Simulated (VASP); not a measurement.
# K24As23 (a cell with a defect) (V_As1) in VASP: electric field gradients with LDA

Aim: the electric field gradients of K24As23 (a cell with a defect) (V_As1) with LDA.

All numbers are computed with VASP 6.6.1; they aren't measurements. Logs are shortened: lines on timing, memory, paths and dates and some standing lists are left out, and cuts for length are marked.

## 1. The cell of the first run

The cell holds a defect, 47 atoms: a = 14.181 Å, b = 9.048 Å, c = 11.255 Å, α = 90.00°, β = 90.00°, γ = 106.94°.

## 2. Electric field gradients, LDA, collinear spin

INCAR

```
SYSTEM = K24As23
  ALGO = Normal
  EDIFF = 1E-8
  ENCUT = 520
  GGA = CA
  ISIF = 2
  ISMEAR = 0
  ISPIN = 2
  LASPH = .TRUE.
  LCHARG = .FALSE.
  LEFG = .TRUE.
  LORBIT = 11
  LREAL = Auto
  LWAVE = .FALSE.
  MAGMOM = 0 0 0.01 0.01 0.01 0 0 0 0 0 0 0 0 0 0 0 0 0 0 0 0 0 0.01 0 0 0.05 0.04 0.01 0.01 0 0 0 0 0 0 0 0.11 0 0.01 0.12 0 0 0 0 0 0 0
  NBANDS = 198
  NCORE = 4
  NELM = 150
  NUPDOWN = 1.0
  PREC = Accurate
  SIGMA = 0.01
```

KPOINTS

```
Automatic mesh
0
Gamma
  1 1 1
  0.25 0.25 0.25
```

POSCAR

```
K24As23
1.0
   12.6095851196      6.4894678397      0.0000000000
   -6.3047925598      6.4894678397      0.0000000000
    0.0000000000      0.0000000000     11.2546720341
K As
24 23
Direct
    0.0557813954      0.2857987342      0.7189750978
    0.3919402442      0.9294554405      0.6994209577
    0.7230265659      0.6126887091      0.7183614105
    0.1627993478      1.0061145803      0.2783699051
    0.4797226937      0.6485395564      0.3067029735
    0.8318922948      0.3321715233      0.2825471219
    0.0025867086      0.8407507395      0.7851948706
    0.3456682692      0.5113978124      0.7847186886
    0.6728906507      0.1688446842      0.7856636070
    0.1150900249      0.5620096404      0.2168739021
    0.4391164265      0.2031237585      0.2101800769
    0.7686139927      0.8746337213      0.2151367676
    0.2339350220      0.3873844032      0.4226721379
    0.5641290789      0.0292017086      0.4182723971
    0.9000468160      0.7062992636      0.4173843531
    0.1548889818      0.7403644532      0.5778076758
    0.5025048785      0.3800494188      0.5885672754
    0.8279768648      0.0590605999      0.5814772817
    0.0028082893      0.1068389363      0.0839477559
    0.3386982463      0.7736758840      0.0826519064
    0.6689579032      0.4355514882      0.0861512573
    0.2687177951      0.1315339435      0.9140848591
    0.6005426425      0.7925370076      0.9149459580
    0.9340788185      0.4629364709      0.9199440106
    0.0113566867      0.4324507228      0.4693398083
    0.3421313266      0.0945447048      0.4635478505
    0.6713908714      0.7531514587      0.4731478586
    0.0516729577      0.0162053966      0.5326638606
    0.7182149322      0.3368046072      0.5290125328
    0.1173075660      0.8286475327      0.0274520809
    0.4500754958      0.4935341193      0.0387833773
    0.7808496993      0.1561291758      0.0337983506
    0.1586966421      0.4082097628      0.9674961964
    0.4881304809      0.0722966502      0.9596173728
    0.8234243600      0.7389555256      0.9686603532
    0.2200530869      0.1142460509      0.6144921696
    0.5424525027      0.7485384401      0.6145984666
    0.8830356062      0.4377507499      0.6165402244
    0.0035969613      0.1804230752      0.3839721600
    0.3253525326      0.8408024571      0.3832405809
    0.6676941001      0.5045353175      0.3826088518
    0.1681588946      0.6613749736      0.8800182007
    0.5008747421      0.3330382000      0.8859118388
    0.8337334690      0.9946260893      0.8853659542
    0.2824600076      0.3942340949      0.1196780133
    0.6119021620      0.0565381663      0.1114181157
    0.9519425149      0.7302487692      0.1150665796
```

Potentials or basis: VASP PAW LDA potentials, release 64 (K_sv, As).

Run with:

```bash
$ cat potpaw_LDA.64/K_sv/POTCAR potpaw_LDA.64/As/POTCAR > POTCAR
$ mpirun -np 4 vasp_std > vasp.out
```

OUTCAR:

```text
SYSTEM = K24As23
   EDIFF = 1E-8
   ENCUT = 520
   GGA = CA
   ISIF = 2
   ISMEAR = 0
   ISPIN = 2
   LASPH = .TRUE.
   LORBIT = 11
   LREAL = Auto
   NELM = 150
   NUPDOWN = 1.0
   PREC = Accurate

 ion  position               nearest neighbor table
   1  0.056  0.286  0.719-  33 3.20  28 3.20  25 3.25  38 3.34  36 3.37  24 3.50  18 3.63
   2  0.392  0.929  0.699-  37 3.19  26 3.22  34 3.33  16 3.57  22 3.75   8 3.77
   3  0.723  0.613  0.718-  27 3.21  35 3.21  29 3.27  38 3.33  37 3.36  23 3.49  17 3.54
   4  0.163  0.006  0.278-  26 3.20  30 3.22  28 3.28  40 3.31  39 3.33  19 3.46  13 3.68
   5  0.480  0.649  0.307-  27 3.21  40 3.28  31 3.30  14 3.53  20 3.60
   6  0.832  0.332  0.283-  32 3.20  29 3.21  25 3.22  39 3.33  41 3.35  21 3.52  15 3.58
   7  0.003  0.841  0.785-  30 3.19  35 3.19  28 3.23  44 3.30  16 3.48  24 3.60
   8  0.346  0.511  0.785-  31 3.25  33 3.27  43 3.29  42 3.36  17 3.57  22 3.60   2 3.77
   9  0.673  0.169  0.786-  34 3.18  32 3.20  29 3.24  44 3.32  18 3.52  23 3.57
  10  0.115  0.562  0.217-  30 3.21  25 3.26  33 3.27  47 3.32  45 3.35  13 3.50  20 3.53
  11  0.439  0.203  0.210-  26 3.19  34 3.21  31 3.23  46 3.30  45 3.35  14 3.57  21 3.61
  12  0.769  0.875  0.215-  35 3.22  32 3.23  27 3.26  46 3.34  15 3.55  19 3.68
  13  0.234  0.387  0.423-  36 3.24  39 3.29  25 3.34  10 3.50   4 3.68
  14  0.564  0.029  0.418-  29 3.25  37 3.31  27 3.34  40 3.34   5 3.53  11 3.57
  15  0.900  0.706  0.417-  38 3.26  28 3.26  41 3.29  25 3.35  12 3.55   6 3.58
  16  0.155  0.740  0.578-  25 3.18  40 3.19  36 3.26  28 3.28   7 3.48   2 3.57
  17  0.503  0.380  0.589-  26 3.23  37 3.23  41 3.25  29 3.26   3 3.54   8 3.57
  18  0.828  0.059  0.581-  27 3.24  39 3.28  38 3.31  28 3.35   9 3.52   1 3.63
  19  0.003  0.107  0.084-  44 3.22  33 3.24  47 3.29  32 3.35   4 3.46  12 3.68
  20  0.339  0.774  0.083-  34 3.22  42 3.26  45 3.32  10 3.53   5 3.60
  21  0.669  0.436  0.086-  43 3.21  35 3.25  46 3.30  31 3.34   6 3.52  11 3.61
  22  0.269  0.132  0.914-  30 3.21  43 3.28  45 3.28  34 3.35   8 3.60   2 3.75
  23  0.601  0.793  0.915-  46 3.22  31 3.23  44 3.30   3 3.49   9 3.57
  24  0.934  0.463  0.920-  47 3.22  32 3.25  42 3.31  35 3.36   1 3.50   7 3.60
  25  0.011  0.432  0.469-  39 2.45  38 2.47  16 3.18   6 3.22   1 3.25  10 3.26  13 3.34  15 3.35

  26  0.342  0.095  0.464-  40 2.41  36 2.47  11 3.19   4 3.20   2 3.22  17 3.23
  27  0.671  0.753  0.473-  37 2.42  41 2.46   5 3.21   3 3.21  18 3.24  12 3.26  14 3.34
  28  0.052  0.016  0.533-  39 2.46  36 2.47   1 3.20   7 3.23  15 3.26  16 3.28   4 3.28  18 3.35

  29  0.718  0.337  0.529-  38 2.45  41 2.48   6 3.21   9 3.24  14 3.25  17 3.26   3 3.27
  30  0.117  0.829  0.027-  47 2.46  42 2.49   7 3.19  22 3.21  10 3.21   4 3.22
  31  0.450  0.494  0.039-  45 2.46  43 2.49  11 3.23  23 3.23   8 3.25   5 3.30  21 3.34
  32  0.781  0.156  0.034-  46 2.46  44 2.48   6 3.20   9 3.20  12 3.23  24 3.25  19 3.35
  33  0.159  0.408  0.967-  42 2.46  45 2.48   1 3.20  19 3.24   8 3.27  10 3.27
  34  0.488  0.072  0.960-  43 2.46  46 2.48   9 3.18  11 3.21  20 3.22   2 3.33  22 3.35
  35  0.823  0.739  0.969-  44 2.46  47 2.48   7 3.19   3 3.21  12 3.22  21 3.25  24 3.36
  36  0.220  0.114  0.614-  26 2.47  28 2.47  13 3.24  16 3.26   1 3.37
  37  0.542  0.749  0.615-  27 2.42   2 3.19  17 3.23  14 3.31   3 3.36
  38  0.883  0.438  0.617-  29 2.45  25 2.47  15 3.26  18 3.31   3 3.33   1 3.34
  39  0.004  0.180  0.384-  25 2.45  28 2.46  18 3.28  13 3.29   6 3.33   4 3.33
  40  0.325  0.841  0.383-  26 2.41  16 3.19   5 3.28   4 3.31  14 3.34
  41  0.668  0.505  0.383-  27 2.46  29 2.48  17 3.25  15 3.29   6 3.35
  42  0.168  0.661  0.880-  33 2.46  30 2.49  20 3.26  24 3.31   8 3.36
  43  0.501  0.333  0.886-  34 2.46  31 2.49  21 3.21  22 3.28   8 3.29
  44  0.834  0.995  0.885-  35 2.46  32 2.48  19 3.22  23 3.30   7 3.30   9 3.32
  45  0.282  0.394  0.120-  31 2.46  33 2.48  22 3.28  20 3.32  11 3.35  10 3.35
  46  0.612  0.057  0.111-  32 2.46  34 2.48  23 3.22  21 3.30  11 3.30  12 3.34
  47  0.952  0.730  0.115-  30 2.46  35 2.48  24 3.22  19 3.29  10 3.32

  Warning from LATTYP: Monoclinic adjustment (A1->A3, A2->A1, A3->A2)!
  LATTYP: Found a simple monoclinic cell.
 ALAT       =     9.0478506876
 B/A-ratio  =     1.2439055885
 C/A-ratio  =     1.5673883801
 COS(beta)  =    -0.2913804517

  Lattice vectors:

 A1 = (  -6.3047925598,   6.4894678397,   0.0000000000)
 A2 = (   0.0000000000,   0.0000000000,  11.2546720341)
 A3 = (  12.6095851196,   6.4894678397,   0.0000000000)

Analysis of symmetry for initial positions (statically):
=====================================================================
 Subroutine PRICEL returns:
 Original cell was already a primitive cell.

 Routine SETGRP: Setting up the symmetry group for a
 simple monoclinic supercell.

 Subroutine GETGRP returns: Found  1 space group operations
[... 261 lines left out ...]
      4     -28.5860      1.00000
      5     -28.4529      1.00000
      6     -28.4243      1.00000
[... 349 lines left out ...]
    176       3.7024      0.00000
    177       3.7414      0.00000
 Fermi energy:         1.8881811626

 spin component 2

 k-point     1 :       0.2500    0.2500    0.2500
  band No.  band energies     occupation
      1     -28.7157      1.00000
      2     -28.6649      1.00000
      3     -28.6173      1.00000
      4     -28.5834      1.00000
      5     -28.4514      1.00000
      6     -28.4235      1.00000
[... 349 lines left out ...]
    176       3.7119      0.00000
    177       3.7524      0.00000
 [bands above 177 left out]

------------------------ aborting loop because EDIFF is reached ----------------------------------------

  FORCE on cell =-STRESS in cart. coord.  units (eV):
  Direction    XX          YY          ZZ          XY          YZ          ZX
  --------------------------------------------------------------------------------------
  -------------------------------------------------------------------------------------
  Total        2.0727252     -1.1976328     -1.0708105      0.3867921      0.7091318      1.5032415
  in kB        2.4039106     -1.3889937     -1.2419074      0.4485947      0.8224387      1.7434334
  external PRESSURE =      -0.0756635 kB  Pullay stress =       0.0000000 kB

 VOLUME and BASIS-vectors are now :
 -----------------------------------------------------------------------------
  energy-cutoff  :      520.00
  volume of cell :     1381.45
      direct lattice vectors                 reciprocal lattice vectors
    12.609585120  6.489467840  0.000000000     0.052869834  0.051365280  0.000000000
    -6.304792560  6.489467840  0.000000000    -0.052869834  0.102730560  0.000000000
     0.000000000  0.000000000 11.254672034     0.000000000  0.000000000  0.088851989

 POSITION                                       TOTAL-FORCE (eV/Angst)
 -----------------------------------------------------------------------------------
     -1.09852      2.21667      8.09183        -0.007923     -0.000378      0.008386
     -0.91782      8.57515      7.87175        -0.009828      0.000865     -0.004896
      5.25419      8.66808      8.08492        -0.001597     -0.000027      0.000662
      2.01428      1.09616      3.13296         0.009080     -0.000217      0.004903
      1.96020      7.32182      3.45184        -0.003219     -0.002262      0.007877
      8.39554      7.55415      3.17998         0.005273      0.001650     -0.003762
[... 39 lines left out ...]
      7.35937      4.33782      1.25397         0.001857     -0.001532      0.031321
      7.39953     10.91653      1.29504        -0.000222     -0.017679      0.021565
 -----------------------------------------------------------------------------------
    total drift:                               -0.002220      0.034598      0.000264

  FREE ENERGIE OF THE ION-ELECTRON SYSTEM (eV)
  ---------------------------------------------------
  free  energy   TOTEN  =      -173.5852687539 eV

  energy  without entropy=     -173.5852687539  energy(sigma->0) =     -173.58526875

 Electric field gradients (V/A^2)
---------------------------------------------------------------------
 ion       V_xx      V_yy      V_zz      V_xy      V_xz      V_yz
---------------------------------------------------------------------
   1       4.270     7.289   -11.559     4.989    -7.942   -10.300
   2      -6.932    22.096   -15.163    -0.259    -4.058    -3.494
   3      -2.481    12.845   -10.364     2.733    -8.659    -9.381
   4      -2.973    11.370    -8.398    -1.469     6.635    -8.183
   5     -10.645    16.705    -6.060    -5.504     5.844   -19.544
   6       3.948     9.016   -12.964    -4.445     8.094    -8.654
[... 39 lines left out ...]
  46      45.912   -84.069    38.157   193.172    74.822   -67.317
  47      56.003   -93.472    37.469   186.994    58.640   -64.461
---------------------------------------------------------------------

 Electric field gradients after diagonalization (V/A^2)
 (convention: |V_zz| > |V_xx| > |V_yy|)
----------------------------------------------------------------------
 ion       V_xx      V_yy      V_zz     asymmetry (V_yy - V_xx)/ V_zz
----------------------------------------------------------------------
   1      16.928     0.569   -17.497       0.935
   2     -17.112    -5.309    22.421       0.526
   3     -17.424    -0.346    17.769       0.961
   4     -14.364    -0.738    15.102       0.902
   5     -18.161   -11.257    29.418       0.235
   6      16.241     1.617   -17.858       0.819
[... 39 lines left out ...]
  46     188.373    67.516  -255.889       0.472
  47     183.845    62.512  -246.357       0.493
----------------------------------------------------------------------

           NMR quadrupolar parameters

 Cq : quadrupolar parameter    Cq=e*Q*V_zz/h
 eta: asymmetry parameters     (V_yy - V_xx)/ V_zz
 Q  : nuclear electric quadrupole moment in mb (millibarn)
----------------------------------------------------------------------
 ion       Cq(MHz)       eta       Q (mb)
----------------------------------------------------------------------
   1      -0.042       0.935       1.000
   2       0.054       0.526       1.000
   3       0.043       0.961       1.000
   4       0.037       0.902       1.000
   5       0.071       0.235       1.000
   6      -0.043       0.819       1.000
[... 39 lines left out ...]
  46      -0.619       0.472       1.000
  47      -0.596       0.493       1.000
----------------------------------------------------------------------

 total charge

# of ion       s       p       d       tot
------------------------------------------
    1        1.967   5.559   0.046   7.572
    2        1.964   5.556   0.043   7.563
    3        1.967   5.559   0.048   7.573
    4        1.967   5.560   0.048   7.574
    5        1.964   5.558   0.042   7.564
    6        1.967   5.559   0.047   7.573
[... 39 lines left out ...]
   46        1.253   1.480   0.030   2.763
   47        1.252   1.481   0.031   2.764
--------------------------------------------------
tot         75.938 167.782   1.787 245.507

 magnetization (x)

# of ion       s       p       d       tot
------------------------------------------
    1        0.000   0.000   0.000   0.001
    2        0.000   0.001   0.001   0.002
    3       -0.000   0.002   0.002   0.004
    4        0.000   0.002   0.003   0.005
    5        0.000   0.000   0.002   0.003
    6       -0.000   0.000   0.000   0.000
[... 39 lines left out ...]
   46        0.000   0.001   0.000   0.001
   47       -0.000   0.000   0.000   0.000
--------------------------------------------------
tot          0.012   0.366   0.024   0.402
```

Wall time 15 min (4 MPI ranks of AMD EPYC 7R13 (Zen 3), shared host); peak memory 0.46 GiB.

What came out:

* Free energy: -173.5853 eV
* Pressure: 0.0 GPa
* Largest force: 0.084 eV/Å
* Net moment: 1.00 μB per cell
* Site moments: K +0.00, +0.01; As +0.01, +0.04, +0.00, +0.11, +0.12 μB
* Valence electrons inside the program's atomic spheres: K 7.57, 7.56, 7.58; As 2.79, 2.78, 2.76, 2.77, 2.75

Forces on the atoms (eV/Å):
```
K   -0.008  0.000  0.008
K   -0.010  0.001 -0.005
K   -0.002  0.000  0.001
K    0.009  0.000  0.005
K   -0.003 -0.002  0.008
K    0.005  0.002 -0.004
K    0.003 -0.003 -0.023
K   -0.003  0.002 -0.026
K    0.003  0.000 -0.021
K   -0.017  0.002  0.024
K   -0.012  0.003  0.016
K   -0.011 -0.007  0.012
K   -0.004  0.012  0.007
K   -0.004  0.002 -0.001
K   -0.002  0.000  0.002
K    0.010 -0.003  0.006
K   -0.004 -0.010  0.009
K   -0.002 -0.009  0.000
K   -0.005  0.003  0.006
K    0.002  0.010  0.006
K   -0.001  0.012  0.007
K    0.002 -0.009 -0.012
K    0.001 -0.001 -0.016
K   -0.001 -0.005 -0.010
As   0.004  0.035 -0.006
As  -0.003  0.058  0.001
As   0.024  0.059 -0.033
As  -0.003 -0.044  0.012
As   0.013 -0.043  0.023
As   0.012  0.048 -0.009
As   0.003  0.035  0.014
As  -0.005  0.037 -0.002
As   0.017 -0.025  0.019
As   0.002 -0.019 -0.006
As   0.005 -0.033  0.018
As   0.003  0.049  0.068
As  -0.029 -0.014  0.052
As  -0.001  0.037  0.065
As   0.004 -0.035 -0.058
As   0.029 -0.065 -0.041
As  -0.009 -0.040 -0.052
As  -0.013 -0.009 -0.047
As   0.000 -0.011 -0.036
As  -0.003  0.011 -0.047
As   0.002 -0.013  0.016
As   0.002 -0.002  0.031
As   0.000 -0.018  0.022
```

Electric field gradients, principal values (V/Å²):
| atom | least | middle | greatest (by size) |
| --- | --- | --- | --- |
| 1 K | 0.569 | 16.928 | -17.497 |
| 2 K | -5.309 | -17.112 | 22.421 |
| 3 K | -0.346 | -17.424 | 17.769 |
| 4 K | -0.738 | -14.364 | 15.102 |
| 5 K | -11.257 | -18.161 | 29.418 |
| 6 K | 1.617 | 16.241 | -17.858 |
| 7 K | -0.328 | -17.258 | 17.586 |
| 8 K | -0.515 | -14.352 | 14.867 |
| 9 K | -1.724 | -16.996 | 18.720 |
| 10 K | 0.397 | 13.122 | -13.520 |
| 11 K | -3.233 | -16.310 | 19.543 |
| 12 K | -0.954 | -17.104 | 18.058 |
| 13 K | 0.656 | 8.621 | -9.278 |
| 14 K | 1.859 | 15.570 | -17.430 |
| 15 K | 1.720 | 12.252 | -13.972 |
| 16 K | -3.597 | -18.285 | 21.882 |
| 17 K | -4.301 | -13.710 | 18.011 |
| 18 K | 2.044 | 9.751 | -11.795 |
| 19 K | 0.197 | 11.876 | -12.072 |
| 20 K | -0.836 | -9.226 | 10.062 |
| 21 K | -0.667 | -10.485 | 11.151 |
| 22 K | 2.150 | 10.568 | -12.719 |
| 23 K | -4.240 | -10.539 | 14.779 |
| 24 K | 2.096 | 10.911 | -13.007 |
| 25 As | 52.305 | 195.164 | -247.469 |
| 26 As | 36.852 | 169.182 | -206.034 |
| 27 As | 40.408 | 171.935 | -212.342 |
| 28 As | 57.046 | 205.195 | -262.241 |
| 29 As | 55.897 | 203.453 | -259.350 |
| 30 As | 60.387 | 208.266 | -268.652 |
| 31 As | 61.858 | 198.604 | -260.463 |
| 32 As | 58.696 | 199.784 | -258.479 |
| 33 As | 56.160 | 201.269 | -257.429 |
| 34 As | 64.199 | 199.387 | -263.586 |
| 35 As | 60.859 | 200.788 | -261.647 |
| 36 As | 57.679 | 177.110 | -234.789 |
| 37 As | -19.320 | -167.500 | 186.820 |
| 38 As | 58.042 | 185.577 | -243.619 |
| 39 As | 57.783 | 180.295 | -238.078 |
| 40 As | -21.660 | -172.720 | 194.380 |
| 41 As | 67.393 | 179.438 | -246.831 |
| 42 As | 64.507 | 180.655 | -245.162 |
| 43 As | 62.432 | 186.601 | -249.033 |
| 44 As | 67.554 | 187.150 | -254.704 |
| 45 As | 62.950 | 180.798 | -243.747 |
| 46 As | 67.516 | 188.373 | -255.889 |
| 47 As | 62.512 | 183.845 | -246.357 |

Caveat: the k points lie up to 0.73 Å⁻¹ apart; without QUAD_EFG the Cq values of the log hold for a quadrupole moment of 1 mb, not for the nuclei; the total moment is fixed, so each spin has its own Fermi level.
